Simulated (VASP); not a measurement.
# MoS2: band edges, masses and strain, part 4 of 10

Wanted: where the band edges of MoS2 lie, how heavy the carriers are and how strain moves the gap. The start is a cell from a database of measured crystal structures.

VASP 6.6.1, plane waves and PAW; the level of theory is named at each step.

So far, least gap on mesh and path (eV): step 3 (bands on a dense mesh, PBEsol) 0.884; step 5 (bands with spin-orbit coupling, PBEsol, spin-orbit coupling) 0.854.

## 7. Dielectric tensor, Born charges and zone-centre modes

This step: PBEsol; plane waves and PAW (Mo_sv, S) (VASP 6.6.1).

Perturbation theory gives the screening, the Born charges and the zone-centre modes; it wants a tight threshold.

Input file INCAR:

```
SYSTEM = MoS2
PREC = Accurate
ENCUT = 400
EDIFF = 1E-08
NELM = 100
ISMEAR = 0
SIGMA = 0.02
LREAL = .FALSE.
ALGO = Normal
GGA = PS
NBANDS = 19
LASPH = .TRUE.
LORBIT = 11
LWAVE = .FALSE.
LCHARG = .FALSE.
KPAR = 4
IBRION = 8
LEPSILON = .TRUE.
```

Input file POSCAR:

```
MoS2
1.0
    1.5799999400      0.9122133910      6.1500000000
   -1.5799999400      0.9122133910      6.1500000000
    0.0000000000     -1.8244267820      6.1500000000
Mo S
1 2
Direct
    0.0000969778      0.0000969778      0.0000969778
    0.2493547625      0.2493547625      0.2493547625
    0.4175482597      0.4175482597      0.4175482597
```

Input file KPOINTS:

```
Automatic mesh
0
Gamma
14 14 14
0 0 0
```

The projector-augmented-wave data sets are Mo_sv and S (PBE family, release 64).

The run is started by

```console
$ mpirun -np 4 vasp_std
```

The program printed:

```text
[... set-up lines as in an earlier step ...]
 entering main loop
       N       E                     dE             d eps       ncg     rms          rms(c)
DAV:   1     0.149574222312E+03    0.14957E+03   -0.11871E+04 11280   0.106E+03
DAV:   2    -0.192662229424E+02   -0.16884E+03   -0.16474E+03 13904   0.292E+02
DAV:   3    -0.248450333370E+02   -0.55788E+01   -0.55350E+01 13294   0.502E+01
DAV:   4    -0.249052680905E+02   -0.60235E-01   -0.60207E-01 13827   0.557E+00
[...]
DAV:  15    -0.234447653769E+02   -0.32051E-07   -0.58192E-07 12304   0.428E-03    0.216E-03
DAV:  16    -0.234447653587E+02    0.18223E-07   -0.14656E-07 13248   0.261E-03    0.128E-03
DAV:  17    -0.234447653678E+02   -0.91318E-08   -0.82034E-09  7839   0.733E-04
   1 F= -.23444765E+02 E0= -.23444765E+02  d E =-.622382E-87
 Linear response reoptimize wavefunctions to high precision
DAV:   1    -0.234447653669E+02    0.91313E-09   -0.63834E-10  8641   0.178E-04
DAV:   2    -0.234447653669E+02   -0.22737E-11   -0.65865E-11  7119   0.555E-05
 Linear response G [H, r] |phi>, progress :
  Direction:   1
       N       E                     dE             d eps       ncg     rms
RMM:   1    -0.129530263422E+03   -0.12953E+03    0.17111E+02 20351   0.185E+02
RMM:   2    -0.120892035526E+03    0.86382E+01   -0.48109E+01 17642   0.410E+01
RMM:   3    -0.121419094975E+03   -0.52706E+00   -0.26899E+00 19785   0.956E+00
RMM:   4    -0.121439587341E+03   -0.20492E-01   -0.17520E-01 21085   0.212E+00
[...]
RMM:  14    -0.121440392517E+03   -0.13929E-08   -0.79482E-06 14025   0.788E-04
RMM:  15    -0.121440392533E+03   -0.16679E-07   -0.16149E-05 12977   0.785E-04
RMM:  16    -0.121440392543E+03   -0.94922E-08   -0.10417E-06 12468   0.785E-04
 Linear response G [H, r] |phi>, progress :
  Direction:   2
       N       E                     dE             d eps       ncg     rms
RMM:   1    -0.130407899797E+03   -0.13041E+03    0.14495E+02 20467   0.182E+02
RMM:   2    -0.118852583798E+03    0.11555E+02   -0.47416E+01 17745   0.409E+01
RMM:   3    -0.119369295911E+03   -0.51671E+00   -0.25385E+00 20021   0.951E+00
RMM:   4    -0.119386139416E+03   -0.16844E-01   -0.16303E-01 20973   0.209E+00
[...]
RMM:  14    -0.119386966224E+03   -0.14894E-06    0.11858E-05 14160   0.816E-04
RMM:  15    -0.119386966171E+03    0.52670E-07    0.12474E-05 13295   0.814E-04
RMM:  16    -0.119386966186E+03   -0.14195E-07    0.79781E-06 12841   0.814E-04
 Linear response G [H, r] |phi>, progress :
  Direction:   3
       N       E                     dE             d eps       ncg     rms
RMM:   1    -0.130085046741E+03   -0.13009E+03    0.21560E+02 20044   0.188E+02
RMM:   2    -0.120206989962E+03    0.98781E+01   -0.53408E+01 17959   0.409E+01
RMM:   3    -0.120755489916E+03   -0.54850E+00   -0.34132E+00 20039   0.102E+01
[...]
force on displaced ion       1 direction 1 : -20.615  -0.007  -0.000
 Born effective charge ion    1 direction 1 :  -1.051   0.001   0.000
 Linear response progress:
  Degree of freedom:   2/  6
       N       E                     dE             d eps       ncg     rms          rms(c)
RMM:   1    -0.892050653827E+00   -0.89205E+00    0.41297E+00 12334   0.206E+01
RMM:   2    -0.691113788104E+00    0.20094E+00   -0.29066E-01 16340   0.339E+00    0.191E-01
RMM:   3    -0.688877177557E+00    0.22366E-02   -0.76558E-03 20623   0.542E-01    0.119E-01
RMM:   4    -0.687547823435E+00    0.13294E-02   -0.66772E-04 23126   0.166E-01    0.654E-02
[...]
RMM:  15    -0.687183840036E+00   -0.27068E-07    0.13283E-08 24736   0.384E-05    0.865E-07
RMM:  16    -0.687183863793E+00   -0.23757E-07    0.34273E-08 24472   0.333E-05    0.506E-07
RMM:  17    -0.687183862837E+00    0.95616E-09    0.77299E-11 18326   0.296E-05    0.239E-07
 first order change of Fermi-energy   0.25722E+00
 force on displaced ion       1 direction 3 :   0.000   0.000 -30.543
 Born effective charge ion    1 direction 3 :   0.000   0.000  -0.713
 Linear response progress:
  Degree of freedom:   3/  6
       N       E                     dE             d eps       ncg     rms          rms(c)
RMM:   1    -0.106771869289E+00   -0.10677E+00   -0.12943E-01129149   0.177E+00
RMM:   2    -0.922150661708E-01    0.14557E-01   -0.99548E-03 84103   0.537E-01    0.125E-01
RMM:   3    -0.925334883127E-01   -0.31842E-03   -0.28628E-04 90061   0.993E-02    0.703E-02
RMM:   4    -0.927942225436E-01   -0.26073E-03   -0.59559E-05 90693   0.456E-02    0.146E-02
[...]
RMM:  11    -0.927548700244E-01   -0.90694E-07   -0.25323E-08100375   0.358E-05    0.565E-06
RMM:  12    -0.927549121888E-01   -0.42164E-07   -0.31793E-10 95643   0.280E-05    0.101E-06
RMM:  13    -0.927549062900E-01    0.58988E-08    0.27020E-09 87470   0.235E-05    0.717E-07
 first order change of Fermi-energy   0.22364E-03
 force on displaced ion       2 direction 1 :  -9.969  -0.001  -0.000
 Born effective charge ion    2 direction 1 :   0.533   0.003  -0.000
 Linear response progress:
  Degree of freedom:   4/  6
       N       E                     dE             d eps       ncg     rms          rms(c)
RMM:   1    -0.151787865369E+00   -0.15179E+00   -0.13344E-01 27452   0.188E+00
RMM:   2    -0.132826700514E+00    0.18961E-01   -0.11477E-02 17951   0.576E-01    0.356E-01
RMM:   3    -0.132852309919E+00   -0.25609E-04   -0.56505E-04 17363   0.144E-01    0.257E-01
RMM:   4    -0.132932782923E+00   -0.80473E-04   -0.18429E-04 17181   0.802E-02    0.872E-02
[...]
RMM:  12    -0.132980130580E+00   -0.61209E-07    0.21588E-09 19452   0.345E-05    0.889E-06
RMM:  13    -0.132980147695E+00   -0.17116E-07    0.22372E-08 19257   0.283E-05    0.833E-07
RMM:  14    -0.132980138120E+00    0.95752E-08    0.15424E-08 18366   0.246E-05    0.103E-06
 first order change of Fermi-energy   0.85336E+00
 force on displaced ion       2 direction 3 :   0.000  -0.000 -17.488
 Born effective charge ion    2 direction 3 :   0.000   0.000   0.399
 Linear response progress:
  Degree of freedom:   5/  6
       N       E                     dE             d eps       ncg     rms          rms(c)
RMM:   1    -0.106724862441E+00   -0.10672E+00   -0.12907E-01129220   0.177E+00
RMM:   2    -0.922246608633E-01    0.14500E-01   -0.97406E-03 83144   0.535E-01    0.125E-01
RMM:   3    -0.925338956325E-01   -0.30923E-03   -0.26327E-04 89383   0.980E-02    0.703E-02
```

The job ended after 41 min (4 MPI ranks of Intel Xeon 6975P-C (Granite Rapids), shared host).

The run was cut off at its time limit.

More ranks or a longer limit would be the way on.

## 8. Bands on the mesh of the strain series

The unstrained gap is taken on the mesh of the strained cells, so that mesh errors cancel.

Input file INCAR:

```
SYSTEM = MoS2
PREC = Accurate
ENCUT = 400
EDIFF = 1E-06
NELM = 100
ISMEAR = 0
SIGMA = 0.02
LREAL = .FALSE.
ALGO = Normal
GGA = PS
NBANDS = 26
LASPH = .TRUE.
LORBIT = 11
LWAVE = .FALSE.
LCHARG = .FALSE.
KPAR = 4
ISIF = 2
```

POSCAR is that of step 7.

Input file KPOINTS:

```
Automatic mesh
0
Gamma
10 10 10
0 0 0
```

Input file KPOINTS_OPT:

```
Line mode
16
Line-mode
Reciprocal
  0.00000000   0.00000000   0.00000000 GAMMA
  0.50000000   0.00000000   0.00000000 L

  0.50000000   0.00000000   0.00000000 L
  0.50000000   0.18133401  -0.18133401 B1

  0.81866599   0.50000000   0.18133401 B
  0.50000000   0.50000000   0.50000000 Z

  0.50000000   0.50000000   0.50000000 Z
  0.00000000   0.00000000   0.00000000 GAMMA

  0.00000000   0.00000000   0.00000000 GAMMA
  0.34066700   0.00000000  -0.34066700 X

  0.65933300   0.34066700   0.00000000 Q
  0.50000000   0.50000000   0.00000000 F

  0.50000000   0.50000000   0.00000000 F
  0.65933300   0.65933300   0.18133401 P1

  0.65933300   0.65933300   0.18133401 P1
  0.50000000   0.50000000   0.50000000 Z

  0.50000000   0.00000000   0.00000000 L
  0.81866599   0.34066700   0.34066700 P
```

The run is started by

```console
$ mpirun -np 4 vasp_std
```

The program printed:

```text
[... set-up lines as in an earlier step ...]
 entering main loop
       N       E                     dE             d eps       ncg     rms          rms(c)
DAV:   1     0.146110739854E+03    0.14611E+03   -0.11210E+04  6104   0.777E+02
DAV:   2    -0.196255776161E+02   -0.16574E+03   -0.15979E+03  7352   0.236E+02
DAV:   3    -0.248621338418E+02   -0.52366E+01   -0.52000E+01  7338   0.395E+01
DAV:   4    -0.249055493495E+02   -0.43416E-01   -0.43397E-01  7430   0.396E+00
DAV:   5    -0.249061044746E+02   -0.55513E-03   -0.55508E-03  7360   0.440E-01    0.256E+01
DAV:   6    -0.238118035904E+02    0.10943E+01   -0.75449E+00  6310   0.148E+01    0.877E+00
DAV:   7    -0.235644384081E+02    0.24737E+00   -0.28876E+00  6150   0.836E+00    0.614E+00
DAV:   8    -0.234467563087E+02    0.11768E+00   -0.48296E-01  6616   0.351E+00    0.148E+00
DAV:   9    -0.234451707778E+02    0.15855E-02   -0.16167E-02  7408   0.666E-01    0.523E-01
DAV:  10    -0.234447684987E+02    0.40228E-03   -0.15098E-03  6918   0.255E-01    0.149E-01
DAV:  11    -0.234448117351E+02   -0.43236E-04   -0.25801E-04  7034   0.794E-02    0.674E-02
DAV:  12    -0.234447958479E+02    0.15887E-04   -0.44231E-05  6614   0.323E-02    0.301E-02
DAV:  13    -0.234448019117E+02   -0.60638E-05   -0.63992E-06  6516   0.124E-02    0.652E-03
DAV:  14    -0.234448019385E+02   -0.26824E-07   -0.54455E-07  5658   0.371E-03
   1 F= -.23444802E+02 E0= -.23444802E+02  d E =-.169299-106
 Start KPOINTS_OPT (optional k-point list driver)
k-point batch [1-116\144]
       N       E                     dE             ncg
DAV:   1    -0.889913581003E+04   -0.82395E+05     6256
DAV:   2    -0.277132179483E+05   -0.18814E+05     7358
DAV:   3    -0.282768758818E+05   -0.56366E+03     7318
DAV:   4    -0.282815475961E+05   -0.46717E+01     7342
DAV:   5    -0.282816077880E+05   -0.60192E-01     7308
DAV:   6    -0.282816088797E+05   -0.10917E-02     7326
DAV:   7    -0.282816089037E+05   -0.23951E-04     7414
DAV:   8    -0.282816089042E+05   -0.50331E-06     5240
k-point batch [117-144\144]
       N       E                     dE             ncg
DAV:   1     0.528563054586E+05   -0.21511E+05     1512
DAV:   2     0.484323229938E+05   -0.44240E+04     1762
DAV:   3     0.483015233470E+05   -0.13080E+03     1790
DAV:   4     0.483004634518E+05   -0.10599E+01     1768
DAV:   5     0.483004497303E+05   -0.13721E-01     1790
DAV:   6     0.483004494803E+05   -0.25001E-03     1808
DAV:   7     0.483004494748E+05   -0.55022E-05     1768
DAV:   8     0.483004494747E+05   -0.11440E-06     1344
```

Run time: 63 s. Hardware: 4 MPI ranks; peak memory 1.4 GiB; 4.1 min of CPU time.

OUTCAR, selected parts (step 8):

```text
   k-points           NKPTS =    116   k-points in BZ     NKDIM =    116   number of bands    NBANDS=     26

   NELECT =      26.0000    total number of electrons

 E-fermi :   7.8605

 k-point     1 :       0.0000    0.0000    0.0000
  band No.  band energies     occupation
    ...
      9       4.1634      2.00000
     10       5.2888      2.00000
     11       5.2888      2.00000
     12       6.3148      2.00000
     13       6.3408      2.00000
     14       9.6013      0.00000
     15       9.6013      0.00000
     16      10.0126      0.00000
     17      10.0126      0.00000
     18      13.0007      0.00000
    ...

  Total       -0.5297363     -0.5297363      0.0323031      0.0000000      0.0000000      0.0000000
  in kB      -15.9584396    -15.9584396      0.9731381      0.0000000      0.0000000      0.0000000
  external PRESSURE =     -10.3145803 kB  Pullay stress =       0.0000000 kB

 POSITION                                       TOTAL-FORCE (eV/Angst)
 -----------------------------------------------------------------------------------
      0.00000      0.00000      0.00179         0.000000      0.000000      0.000344
      0.00000      0.00000      4.60060         0.000000     -0.000000     -0.000326
      0.00000      0.00000      7.70377         0.000000      0.000000     -0.000018
 -----------------------------------------------------------------------------------
    total drift:                                0.000000      0.000000      0.000081

  FREE ENERGIE OF THE ION-ELECTRON SYSTEM (eV)
  ---------------------------------------------------
  free  energy   TOTEN  =       -23.4448019385 eV

  energy  without entropy=      -23.4448019385  energy(sigma->0) =      -23.44480194

[... 8 parts as in an earlier step ...]

[... 8 further parts left out ...]
```

This step gave:

```
SCF cycles                        : 14
bands                             : 26
irreducible k-points              : 116
free energy (TOTEN)               : -23.44 eV
Fermi energy                      : 7.861 eV
pressure                          : -1.031 GPa
least gap on mesh and path        : 0.8828 eV
least direct gap on mesh and path : 1.735 eV
least direct gap at k             : 0.5, 0.1692, -0.1692
```

Electronic bands along the path, in eV, zero at the valence-band top; v1 is the highest filled band, c1 the lowest empty one:

```tsv
point	v4	v3	v2	v1	c1	c2	c3	c4
Γ	-2.27	-2.27	-1.24	-1.21	2.05	2.05	2.46	2.46
0.47 of the way	-3.20	-2.60	-1.58	-1.45	1.21	1.84	2.49	2.97
L	-4.00	-2.36	-1.60	-1.49	1.62	2.02	3.46	3.48
0.47 of the way	-3.84	-3.02	-2.53	-1.11	1.44	2.26	2.67	3.95
B1	-4.38	-3.79	-2.82	-0.77	1.03	2.25	3.02	4.25
jump to B	-4.38	-3.79	-2.82	-0.77	1.03	2.25	3.02	4.25
0.47 of the way	-4.18	-2.80	-1.94	-1.57	1.47	1.86	2.18	3.64
Z	-3.41	-2.24	-2.24	0.00	2.15	2.15	2.32	2.32
0.47 of the way	-2.73	-2.25	-2.25	-0.25	2.09	2.09	2.39	2.39
Γ	-2.27	-2.27	-1.24	-1.21	2.05	2.05	2.46	2.46
0.47 of the way	-3.69	-2.68	-1.53	-1.46	0.93	1.78	2.23	3.56
X	-4.39	-3.71	-2.88	-0.75	1.00	2.26	3.00	4.26
jump to Q	-4.39	-3.71	-2.88	-0.75	1.00	2.26	3.00	4.26
0.47 of the way	-4.04	-3.35	-2.76	-1.00	1.49	2.47	2.94	3.65
F	-3.92	-2.94	-1.79	-1.32	1.58	2.16	2.98	3.92
0.47 of the way	-3.93	-2.91	-1.78	-1.32	1.58	2.17	2.99	3.89
P1	-3.94	-2.81	-1.75	-1.34	1.58	2.19	3.04	3.80
0.47 of the way	-3.27	-2.53	-2.42	-1.44	1.62	2.05	2.15	3.26
Z	-3.41	-2.24	-2.24	0.00	2.15	2.15	2.32	2.32
jump to L	-4.00	-2.36	-1.60	-1.49	1.62	2.02	3.46	3.48
0.47 of the way	-3.98	-2.50	-1.64	-1.43	1.61	2.09	3.33	3.57
P	-3.94	-2.81	-1.75	-1.34	1.58	2.19	3.04	3.80
```

Of the projections kept (Mo, S), the largest for each band there; the rest of the weight can lie on other orbitals:

```tsv
point	v4	v3	v2	v1	c1	c2	c3	c4
Γ	Mo 0.62	Mo 0.62	S 0.58	Mo 0.53	S 0.51	S 0.51	S 0.61	S 0.61
L	Mo 0.57	S 0.72	S 0.82	Mo 0.71	Mo 0.96	Mo 0.92	Mo 0.63	Mo 0.62
B1	S 0.64	S 0.78	S 0.67	Mo 0.84	Mo 0.92	Mo 0.79	Mo 0.78	Mo 0.71
B	S 0.64	S 0.78	S 0.67	Mo 0.84	Mo 0.92	Mo 0.79	Mo 0.78	Mo 0.71
Z	Mo 0.71	Mo 0.63	Mo 0.63	Mo 0.70	S 0.52	S 0.52	S 0.60	S 0.60
Γ	Mo 0.62	Mo 0.62	S 0.58	Mo 0.53	S 0.51	S 0.51	S 0.61	S 0.61
```

Between step 3 and this run (k-mesh 10×10×10 and points per path segment 16) the value for the least gap on mesh and path moves from 0.884 eV to 0.883 eV.

(Part 4 of 10 ends here.)

[Lines on the potential files, build, host, timing and source positions are cut from VASP's logs without a mark.]

[Logs are printed without paths, hosts, clocks, repeated set-up lines and the standing remarks that a program may print on its own settings, such as how far it seeks lower states.]

[Hosts, paths, dates, database ids (printed as entryN), source tags and the programs' standing remarks are cut or masked in the printed files.]

[In band tables of VASP the shares of atoms and orbitals are scaled to a sum of 1 inside the atoms' spheres.]
